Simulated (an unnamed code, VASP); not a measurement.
# GePd: VASP beside the unnamed code, part 2 of 2

Wanted: the spread between two codes on one cell, functional and k mesh. The cell is taken from a series of runs on this material, whose earlier steps may have relaxed, scaled, displaced or heated it; both programs get it as it stands.

VASP 6.6.1 and the unnamed code.

So far: Set-up; the unnamed code: single point, PBE; VASP: single point, PBE.

## 3. VASP: single point, PBE (continued)

Level of this step: PBE; plane waves and PAW (Ge_d, Pd) (VASP).

Numbers of over 12 decimals in the logs are rounded to 6 here.

From OUTCAR (step 3):

```text
ion  position               nearest neighbor table
   1  0.575  0.182  0.008-  15 2.36  14 2.54  13 2.54  12 2.63  11 2.63   9 2.77
   2  0.575  0.682  0.508-  16 2.36  13 2.54  14 2.54  11 2.63  12 2.63  10 2.77
   3  0.425  0.318  0.492-  13 2.36  16 2.54  15 2.54  10 2.63   9 2.63  11 2.77
   4  0.425  0.818  0.992-  14 2.36  15 2.54  16 2.54   9 2.63  10 2.63  12 2.77
   5  0.075  0.242  0.068-  11 2.36   9 2.54  10 2.54  16 2.63  15 2.63  14 2.77
   6  0.075  0.742  0.568-  12 2.36  10 2.54   9 2.54  15 2.63  16 2.63  13 2.77
   7  0.925  0.258  0.432-   9 2.36  11 2.54  12 2.54  14 2.63  13 2.63  16 2.77
   8  0.925  0.758  0.932-  10 2.36  12 2.54  11 2.54  13 2.63  14 2.63  15 2.77
   9  0.166  0.294  0.711-   7 2.36   5 2.54   6 2.54   4 2.63   3 2.63  11 2.71  12 2.71   1 2.77
                            15 3.08  16 3.08
  10  0.166  0.794  0.211-   8 2.36   6 2.54   5 2.54   3 2.63   4 2.63  12 2.71  11 2.71   2 2.77
                            15 3.08  16 3.08
  11  0.834  0.206  0.789-   5 2.36   7 2.54   8 2.54   2 2.63   1 2.63   9 2.71  10 2.71   3 2.77
                            13 3.08  14 3.08
  12  0.834  0.706  0.289-   6 2.36   8 2.54   7 2.54   1 2.63   2 2.63  10 2.71   9 2.71   4 2.77
                            13 3.08  14 3.08
  13  0.666  0.039  0.456-   3 2.36   2 2.54   1 2.54   8 2.63   7 2.63  16 2.71  15 2.71   6 2.77
                            11 3.08  12 3.08
  14  0.666  0.539  0.956-   4 2.36   1 2.54   2 2.54   7 2.63   8 2.63  15 2.71  16 2.71   5 2.77
                            11 3.08  12 3.08
  15  0.334  0.461  0.044-   1 2.36   4 2.54   3 2.54   6 2.63   5 2.63  14 2.71  13 2.71   8 2.77
                             9 3.08  10 3.08
  16  0.334  0.961  0.544-   2 2.36   3 2.54   4 2.54   5 2.63   6 2.63  13 2.71  14 2.71   7 2.77
                             9 3.08  10 3.08

  LATTYP: Found a face centered orthorhombic cell.
 ALAT       =     6.9620000000
 B/A-ratio  =     1.6610169492
 C/A-ratio  =     1.7980465384

 Subroutine GETGRP returns: Found  8 space group operations
 (whereof  2 operations were pure point group operations)

The static configuration has the point symmetry S_2 .
 The point group associated with its full space group is D_2h.

 Found    171 irreducible k-points:

   k-points           NKPTS =    171   k-points in BZ     NKDIM =    171   number of bands    NBANDS=    119

   dimension x,y,z NGX =    48 NGY =   48 NGZ =   48
   dimension x,y,z NGXF=    96 NGYF=   96 NGZF=   96

   ENCUT  =  410.0 eV  30.13 Ry    5.49 a.u.  11.82 11.14 11.14*2*pi/ulx,y,z

   NELECT =     192.0000    total number of electrons

 k-points in reciprocal lattice and weights: Automatic mesh
   0.00000000  0.00000000  0.00000000       0.001
   0.10000000  0.00000000  0.00000000       0.002
   0.20000000  0.00000000  0.00000000       0.002
   0.30000000  0.00000000  0.00000000       0.002
   0.40000000  0.00000000  0.00000000       0.002
   0.50000000  0.00000000  0.00000000       0.001
   0.00000000  0.10000000  0.00000000       0.008
   0.20000000  0.10000000  0.00000000       0.008
   0.30000000  0.10000000  0.00000000       0.008
[...]
0.40000000  0.50000000  0.50000000       0.002
   0.50000000  0.50000000  0.50000000       0.001

 average (electrostatic) potential at core
       1 -70.2328       2 -70.2328       3 -70.2328       4 -70.2328       5 -70.2328
       6 -70.2328       7 -70.2328       8 -70.2328       9 -72.1283      10 -72.1283
      11 -72.1283      12 -72.1283      13 -72.1283      14 -72.1283      15 -72.1283
      16 -72.1283

 E-fermi :   9.3901

 k-point     1 :       0.0000    0.0000    0.0000
  band No.  band energies     occupation
    ...
     93       7.2122      2.00000
     94       7.4276      2.00000
     95       8.4503      1.99998
     96       9.2617      1.66575
     97       9.4232      0.79661
     98      10.0489      0.00053
     99      11.7462      0.00000
    100      11.7462      0.00000
    101      11.7462      0.00000
    102      11.7462      0.00000
    ...

 k-point     2 :       0.1000    0.0000    0.0000
  band No.  band energies     occupation
    ...
     92       7.2121      2.00000
     93       7.2506      2.00000
     94       7.4485      2.00000
     95       8.3090      2.00000
     96       9.3825      1.04792
     97       9.5870      0.15731
     98      10.1203      0.00022
     99      11.4459      0.00000
    100      11.4459      0.00000
    101      11.4459      0.00000
    ...

 k-point     3 :       0.2000    0.0000    0.0000
  band No.  band energies     occupation
    ...
     91       7.2167      2.00000
     92       7.2167      2.00000
     93       7.3547      2.00000
     94       7.4777      2.00000
     95       8.0579      2.00000
     96       9.7012      0.04017
     97       9.9435      0.00198
     98      10.2232      0.00006
     99      10.9492      0.00000
    100      10.9492      0.00000
    ...

  Total       17.5921615     14.1212888     17.3371922     -0.0000000      0.0000000      0.0000000
  in kB      111.8697652     89.7982470    110.2483981     -0.0000000      0.0000000      0.0000000
  external PRESSURE =     103.9721368 kB  Pullay stress =       0.0000000 kB

  energy-cutoff  :      410.00
  volume of cell :      251.95
      direct lattice vectors                 reciprocal lattice vectors
     0.000000000  3.481000000  6.259000000     0.000000000  0.000000000  0.159769931
    -5.782000000  3.481000000  0.000000000    -0.086475268  0.143636886 -0.079884966
    -5.782000000 -3.481000000  0.000000000    -0.086475268 -0.143636886  0.079884966

 POSITION                                       TOTAL-FORCE (eV/Angst)
 -----------------------------------------------------------------------------------
     -1.09858      2.61075      3.59893         1.295391     -0.000000      0.490624
     -6.88058      2.61075      3.59893         1.295391     -0.000000      0.490624
     -4.68342      0.87025      2.66007        -1.295391      0.000000     -0.490624
    -10.46542      0.87025      2.66007        -1.295391      0.000000     -0.490624
     -1.79242      0.87025      0.46943        -1.295391     -0.000000      0.490624
     -7.57442      0.87025      0.46943        -1.295391     -0.000000      0.490624
     -3.98958      2.61075      5.78957         1.295391     -0.000000     -0.490624
     -9.77158      2.61075      5.78957         1.295391     -0.000000     -0.490624
     -5.81091     -0.87025      1.03899        -0.249332     -0.000000      2.376118
     -5.81091      2.61075      1.03899        -0.249332     -0.000000      2.376118
     -5.75309      0.87025      5.22001         0.249332      0.000000     -2.376118
     -5.75309      4.35125      5.22001         0.249332      0.000000     -2.376118
     -2.86209      0.87025      4.16849         0.249332     -0.000000      2.376118
     -8.64409      0.87025      4.16849         0.249332     -0.000000      2.376118
     -2.91991      2.61075      2.09051        -0.249332      0.000000     -2.376118
     -8.70191      2.61075      2.09051        -0.249332      0.000000     -2.376118
 -----------------------------------------------------------------------------------
    total drift:                               -0.000000      0.000000     -0.000000

  FREE ENERGIE OF THE ION-ELECTRON SYSTEM (eV)
  ---------------------------------------------------
  free  energy   TOTEN  =       -83.3424564250 eV

  energy  without entropy=      -83.2531669088  energy(sigma->0) =      -83.29781167

 total charge
# of ion       s       p       d       tot
------------------------------------------
    1        1.161   1.108  10.073  12.343
    2        1.161   1.108  10.073  12.343
    3        1.161   1.108  10.073  12.343
    4        1.161   1.108  10.073  12.343
    5        1.161   1.108  10.073  12.343
    6        1.161   1.108  10.073  12.343
    7        1.161   1.108  10.073  12.343
    8        1.161   1.108  10.073  12.343
    9        0.501   0.610   8.611   9.722
   10        0.501   0.610   8.611   9.722
   11        0.501   0.610   8.611   9.722
   12        0.501   0.610   8.611   9.722
   13        0.501   0.610   8.611   9.722
   14        0.501   0.610   8.611   9.722
   15        0.501   0.610   8.611   9.722
   16        0.501   0.610   8.611   9.722
--------------------------------------------------
tot         13.297  13.745 149.477 176.520

[... 3 further parts left out ...]
```

The run ends at a pressure of 10.40 GPa, with forces up to 2.4 eV/Å.

## 4. Differences

Known differences besides the potentials themselves: the data sets hold 256 valence electrons in the unnamed code (on PAW files that the input asks for by source) and 192 in VASP; the cutoff is 820 eV in the unnamed code and 410 eV in VASP. Total energies have different zeros and are not compared.

Forces on 10 of the 16 atoms, those with the largest forces and the largest differences (eV/Å; atoms numbered as in POSCAR):

| atom | unnamed code x, y, z | VASP x, y, z |
| --- | --- | --- |
| Ge3 | -1.280, 0.000, -0.488 | -1.295, 0.000, -0.491 |
| Ge5 | -1.280, 0.000, 0.488 | -1.295, 0.000, 0.491 |
| Ge8 | 1.280, 0.000, -0.488 | 1.295, 0.000, -0.491 |
| Pd10 | -0.245, 0.000, 2.375 | -0.249, 0.000, 2.376 |
| Pd11 | 0.245, 0.000, -2.375 | 0.249, 0.000, -2.376 |
| Pd12 | 0.245, 0.000, -2.375 | 0.249, 0.000, -2.376 |
| Pd13 | 0.245, 0.000, 2.375 | 0.249, 0.000, 2.376 |
| Pd14 | 0.245, 0.000, 2.375 | 0.249, 0.000, 2.376 |
| Pd15 | -0.245, 0.000, -2.375 | -0.249, 0.000, -2.376 |
| Pd16 | -0.245, 0.000, -2.375 | -0.249, 0.000, -2.376 |

The forces differ by 6.9 meV/Å r.m.s., which is 0.6 % of the r.m.s. force of 1.127 eV/Å (both taken over all components).

## 5. Outcome

- r.m.s. force difference (single point, PBE): 0.61 % of the r.m.s. force

In words: The r.m.s. force difference is 0.61 % of the r.m.s. force (single point, PBE), within the 3 % picked in this series as the mark of a large difference. The data sets hold unlike numbers of valence electrons (256 in the unnamed code and 192 in VASP), so part of the differences may come from the potentials. Such differences can come from data sets, numerical settings and the points named under the comparisons, not from the functional's error against experiment.

What the underlying runs cost (PBE, GePd, 16 atoms, k-mesh 10×10×10), on shared hosts:

| program | run | cutoff | hardware | wall time |
| --- | --- | --- | --- | --- |
| VASP | SCF | 410 eV | 4 MPI ranks of Intel Xeon Platinum 8481C at 2.70GHz (Sapphire Rapids) | not given |
| unnamed code | SCF and core-level binding energies | 820 eV | 4 threads of Arm Neoverse V1 | 48 min |

[Lines on the potential files, build, host, timing and source positions are cut from VASP's logs without a mark.]

[Logs are printed without paths, hosts, clocks, repeated set-up lines and the standing remarks that a program may print on its own settings, such as how far it seeks lower states.]

[Hosts, paths, dates, database ids (printed as entryN), source tags and the programs' standing remarks are cut or masked in the printed files.]

[VASP runs that did not converge can be left out without a line of their own.]
